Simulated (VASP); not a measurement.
# Ti4Si8Pt in VASP: single point with PBEsol

Aim: the single point of Ti4Si8Pt with PBEsol.

Program: VASP 6.6.1. These are calculated values, not measurements. Logs are shortened: lines on timing, memory, paths and dates and some standing lists are left out, and cuts for length are marked.

## (1) The cell of the first run

The cell holds a slab with vacuum, 13 atoms: a = 3.517 Å, b = 3.556 Å, c = 30.383 Å, α = 90.00°, β = 90.00°, γ = 90.00°.

## (2) Single point, PBEsol

File INCAR:

```
PREC = Accurate
ENCUT = 520
EDIFF = 1E-6
ISMEAR = 0
SIGMA = 0.1
LREAL = False
LASPH = True
NELM = 100
ALGO = Normal
ISIF = 2
LWAVE = False
LCHARG = False
LDIPOL = True
IDIPOL = 3
DIPOL = 0.5 0.5 0.482
GGA = PS
NBANDS = 57
```

File KPOINTS:

```
Automatic mesh
0
Gamma
  8 8 1
```

File POSCAR:

```
Ti4Si8Pt
1.0
    3.5170495999      0.0000000000      0.0000000000
    0.0000000000      3.5556151813      0.0000000000
    0.0000000000      0.0000000000     30.3828910987
Si Ti Pt
8 4 1
Direct
    0.0000000000      0.2500000000      0.2797627116
    0.5000000000      0.7500000000      0.2800089120
    0.0000000000      0.7500000000      0.3633653498
    0.0000000000      0.2500000000      0.4160734517
    0.5000000000      0.2500000000      0.4997475876
    0.0000000000      0.7500000000      0.5001290688
    0.5000000000      0.7500000000      0.5850489181
    0.5000000000      0.2500000000      0.6461666627
    0.5000000000      0.2500000000      0.3446952113
    0.5000000000      0.7500000000      0.4347435902
    0.0000000000      0.2500000000      0.5645477003
    0.0000000000      0.7500000000      0.6481574222
    0.0000000000      0.2500000000      0.7057156803
```

Potentials or basis: VASP PAW PBE potentials, release 64 (Si, Ti_sv, Pt).

On the command line:

```
> cat potpaw_PBE.64/Si/POTCAR potpaw_PBE.64/Ti_sv/POTCAR potpaw_PBE.64/Pt/POTCAR > POTCAR
> mpirun -np 1 vasp_std > vasp.out
```

OUTCAR:

```text
PREC = Accurate
   ENCUT = 520
   EDIFF = 1E-6
   ISMEAR = 0
   LREAL = False
   LASPH = True
   NELM = 100
   ISIF = 2
   GGA = PS

 ion  position               nearest neighbor table
   1  0.000  0.250  0.280-   2 2.50   2 2.50   2 2.50   2 2.50   9 2.64   9 2.64   3 3.10   3 3.10

   2  0.500  0.750  0.280-   1 2.50   1 2.50   1 2.50   1 2.50   9 2.65   9 2.65   3 3.08   3 3.08

   3  0.000  0.750  0.363-   4 2.39   4 2.39   9 2.56   9 2.56   9 2.56   9 2.56  10 2.79  10 2.79
                             2 3.08   2 3.08   1 3.10   1 3.10
   4  0.000  0.250  0.416-   3 2.39   3 2.39  10 2.56  10 2.56  10 2.56  10 2.56   9 2.79   9 2.79
                             5 3.09   5 3.09   6 3.11   6 3.11
   5  0.500  0.250  0.500-   6 2.50   6 2.50   6 2.50   6 2.50  11 2.64  11 2.64  10 2.66  10 2.66
                             4 3.09   4 3.09   7 3.14   7 3.14
   6  0.000  0.750  0.500-   5 2.50   5 2.50   5 2.50   5 2.50  11 2.64  11 2.64  10 2.65  10 2.65
                             4 3.11   4 3.11   7 3.12   7 3.12
   7  0.500  0.750  0.585-   8 2.57   8 2.57  11 2.58  11 2.58  11 2.58  11 2.58  12 2.60  12 2.60
                             6 3.12   6 3.12   5 3.14   5 3.14
   8  0.500  0.250  0.646-  12 2.50  12 2.50  12 2.50  12 2.50  13 2.52  13 2.52   7 2.57   7 2.57

   9  0.500  0.250  0.345-   3 2.56   3 2.56   3 2.56   3 2.56   1 2.64   1 2.64   2 2.65   2 2.65
                             4 2.79   4 2.79
  10  0.500  0.750  0.435-   4 2.56   4 2.56   4 2.56   4 2.56   6 2.65   6 2.65   5 2.66   5 2.66
                             3 2.79   3 2.79
  11  0.000  0.250  0.565-   7 2.58   7 2.58   7 2.58   7 2.58   5 2.64   5 2.64   6 2.64   6 2.64

  12  0.000  0.750  0.648-  13 2.49  13 2.49   8 2.50   8 2.50   8 2.50   8 2.50   7 2.60   7 2.60

  13  0.000  0.250  0.706-  12 2.49  12 2.49   8 2.52   8 2.52

  LATTYP: Found a simple orthorhombic cell.
 ALAT       =     3.5170495999
 B/A-ratio  =     1.0109653220
 C/A-ratio  =     8.6387439914

  Lattice vectors:

 A1 = (   3.5170495999,   0.0000000000,   0.0000000000)
 A2 = (   0.0000000000,   3.5556151813,   0.0000000000)
 A3 = (   0.0000000000,   0.0000000000,  30.3828910987)

Analysis of symmetry for initial positions (statically):
=====================================================================
 Subroutine PRICEL returns:
 Original cell was already a primitive cell.

 Routine SETGRP: Setting up the symmetry group for a
 simple orthorhombic supercell.

 Subroutine GETGRP returns: Found  4 space group operations
 (whereof  2 operations were pure point group operations)
 out of a pool of  8 trial point group operations.

The static configuration has the point symmetry C_1h.
 The point group associated with its full space group is C_2v.

Analysis of symmetry for dynamics (positions and initial velocities):
=====================================================================
[... 160 lines left out ...]
   IVDW    =     0    specifies the selected vdW correction
   LEPSILON=     F    determine dielectric tensor
   LRPA    =     F    only Hartree local field effects (RPA)
 non-spin polarized calculation
 Gauss-broadening in eV      SIGMA  =   0.10
  energy-cutoff  :      520.00
  volume of cell :      379.95
 maximum number of plane-waves:     10309
 NGX is ok and might be reduce to    28
   NGX = 13   NGY = 13   NGZ =113

 dipolmoment           0.000000      0.000000      0.225543 electrons x Angstroem

 number of electron      90.0000011 magnetization

 dipolmoment           0.000000      0.000000     -0.041043 electrons x Angstroem

 Free energy of the ion-electron system (eV)
  ---------------------------------------------------
  ext. energy  EPLUGINS =         0.00000000
  ---------------------------------------------------
  free energy    TOTEN  =       -90.82827017 eV

  energy without entropy =      -90.79475078  energy(sigma->0) =      -90.81151048

 E-fermi :   2.5101     XC(G=0):  -6.4027

 val. band max:        2.4929273764   @ k =   0.2500   0.1250   0.0000
 cond. band min:       2.5296246060   @ k =   0.2500   0.0000   0.0000
 fundamental gap:      0.0366972296
 Fermi energy:         2.5101036045

 k-point     1 :       0.0000    0.0000    0.0000
  band No.  band energies     occupation
      1     -54.1233      2.00000
      2     -53.9012      2.00000
      3     -53.8212      2.00000
      4     -53.8198      2.00000
      5     -30.6194      2.00000
      6     -30.5086      2.00000
[... 1429 lines left out ...]
     56       4.9111      0.00000
     57       5.1319      0.00000

 [... further k-points ...]

------------------------ aborting loop because EDIFF is reached ----------------------------------------

 vacuum level on the upper side and lower side of the slab       (xc-potential included)        -0.451         0.129

  FORCE on cell =-STRESS in cart. coord.  units (eV):
  Direction    XX          YY          ZZ          XY          YZ          ZX
  --------------------------------------------------------------------------------------
  -------------------------------------------------------------------------------------
  Total        1.3894428     -0.4623334      1.5430885      0.0000000      0.0000000      0.0000000
  in kB        5.8590730     -1.9495909      6.5069739      0.0000000      0.0000000      0.0000000
  external PRESSURE =       3.4721520 kB  Pullay stress =       0.0000000 kB

 VOLUME and BASIS-vectors are now :
 -----------------------------------------------------------------------------
  energy-cutoff  :      520.00
  volume of cell :      379.95
      direct lattice vectors                 reciprocal lattice vectors
     3.517049600  0.000000000  0.000000000     0.284329229  0.000000000  0.000000000
     0.000000000  3.555615181  0.000000000     0.000000000  0.281245284  0.000000000
     0.000000000  0.000000000 30.382891099     0.000000000  0.000000000  0.032913260

 POSITION                                       TOTAL-FORCE (eV/Angst)
 -----------------------------------------------------------------------------------
      0.00000      0.88890      8.50000         0.000000      0.000000     -0.409589
      1.75852      2.66671      8.50748         0.000000      0.000000     -0.257517
      0.00000      2.66671     11.04009         0.000000      0.000000     -0.468186
      0.00000      0.88890     12.64151         0.000000      0.000000      0.057005
      1.75852      0.88890     15.18378         0.000000      0.000000      0.003404
      0.00000      2.66671     15.19537         0.000000      0.000000      0.004039
      1.75852      2.66671     17.77548         0.000000      0.000000      0.008105
      1.75852      0.88890     19.63241         0.000000      0.000000     -0.001254
      1.75852      0.88890     10.47284         0.000000      0.000000      0.951290
      1.75852      2.66671     13.20877         0.000000      0.000000      0.113097
      0.00000      0.88890     17.15259         0.000000      0.000000     -0.004417
      0.00000      2.66671     19.69290         0.000000      0.000000     -0.009483
      0.00000      0.88890     21.44168         0.000000      0.000000      0.013506
 -----------------------------------------------------------------------------------
    total drift:                                0.000000      0.000000      0.000040

  FREE ENERGIE OF THE ION-ELECTRON SYSTEM (eV)
  ---------------------------------------------------
  free  energy   TOTEN  =       -90.8282701720 eV

  energy  without entropy=      -90.7947507795  energy(sigma->0) =      -90.81151048

 vacuum level on the upper side and lower side of the slab         6.973         7.565
```

Run time: 30 min. Hardware: 1 thread of Oxide Virtual Turin-like, shared host; peak memory 0.72 GiB.

What came out:

* Free energy: -90.8283 eV
* Largest force: 0.951 eV/Å
* Band gap on the k mesh: zero (band 45 reaches 3.00 eV, above the bottom of band 46 at 1.96 eV)

Forces in eV/Å, atoms in the order of the input:
```
Si   0.000  0.000 -0.410
Si   0.000  0.000 -0.258
Si   0.000  0.000 -0.468
Si   0.000  0.000  0.057
Si   0.000  0.000  0.003
Si   0.000  0.000  0.004
Si   0.000  0.000  0.008
Si   0.000  0.000 -0.001
Ti   0.000  0.000  0.951
Ti   0.000  0.000  0.113
Ti   0.000  0.000 -0.004
Ti   0.000  0.000 -0.009
Pt   0.000  0.000  0.014
```

Levels at points of the mesh, in eV from the Fermi level:
| k point | band 43 | band 44 | band 45 | band 46 | band 47 | band 48 |
| --- | --- | --- | --- | --- | --- | --- |
| (0.00, 0.00, 0.00) | -1.07 | -0.38 | 0.49 | 0.57 | 0.95 | 0.99 |
| (0.50, 0.00, 0.00) | -0.52 | -0.43 | -0.42 | -0.05 | 0.24 | 0.65 |
| (0.00, 0.50, 0.00) | -0.36 | -0.18 | -0.07 | 0.08 | 0.94 | 1.06 |
| (0.50, 0.50, 0.00) | -1.11 | -0.92 | -0.60 | -0.55 | 0.57 | 1.06 |

Caveat: the PAW data sets were made with another functional, which shifts forces and pressure a little; spin-orbit coupling is left out, which moves the levels of the heavy elements.
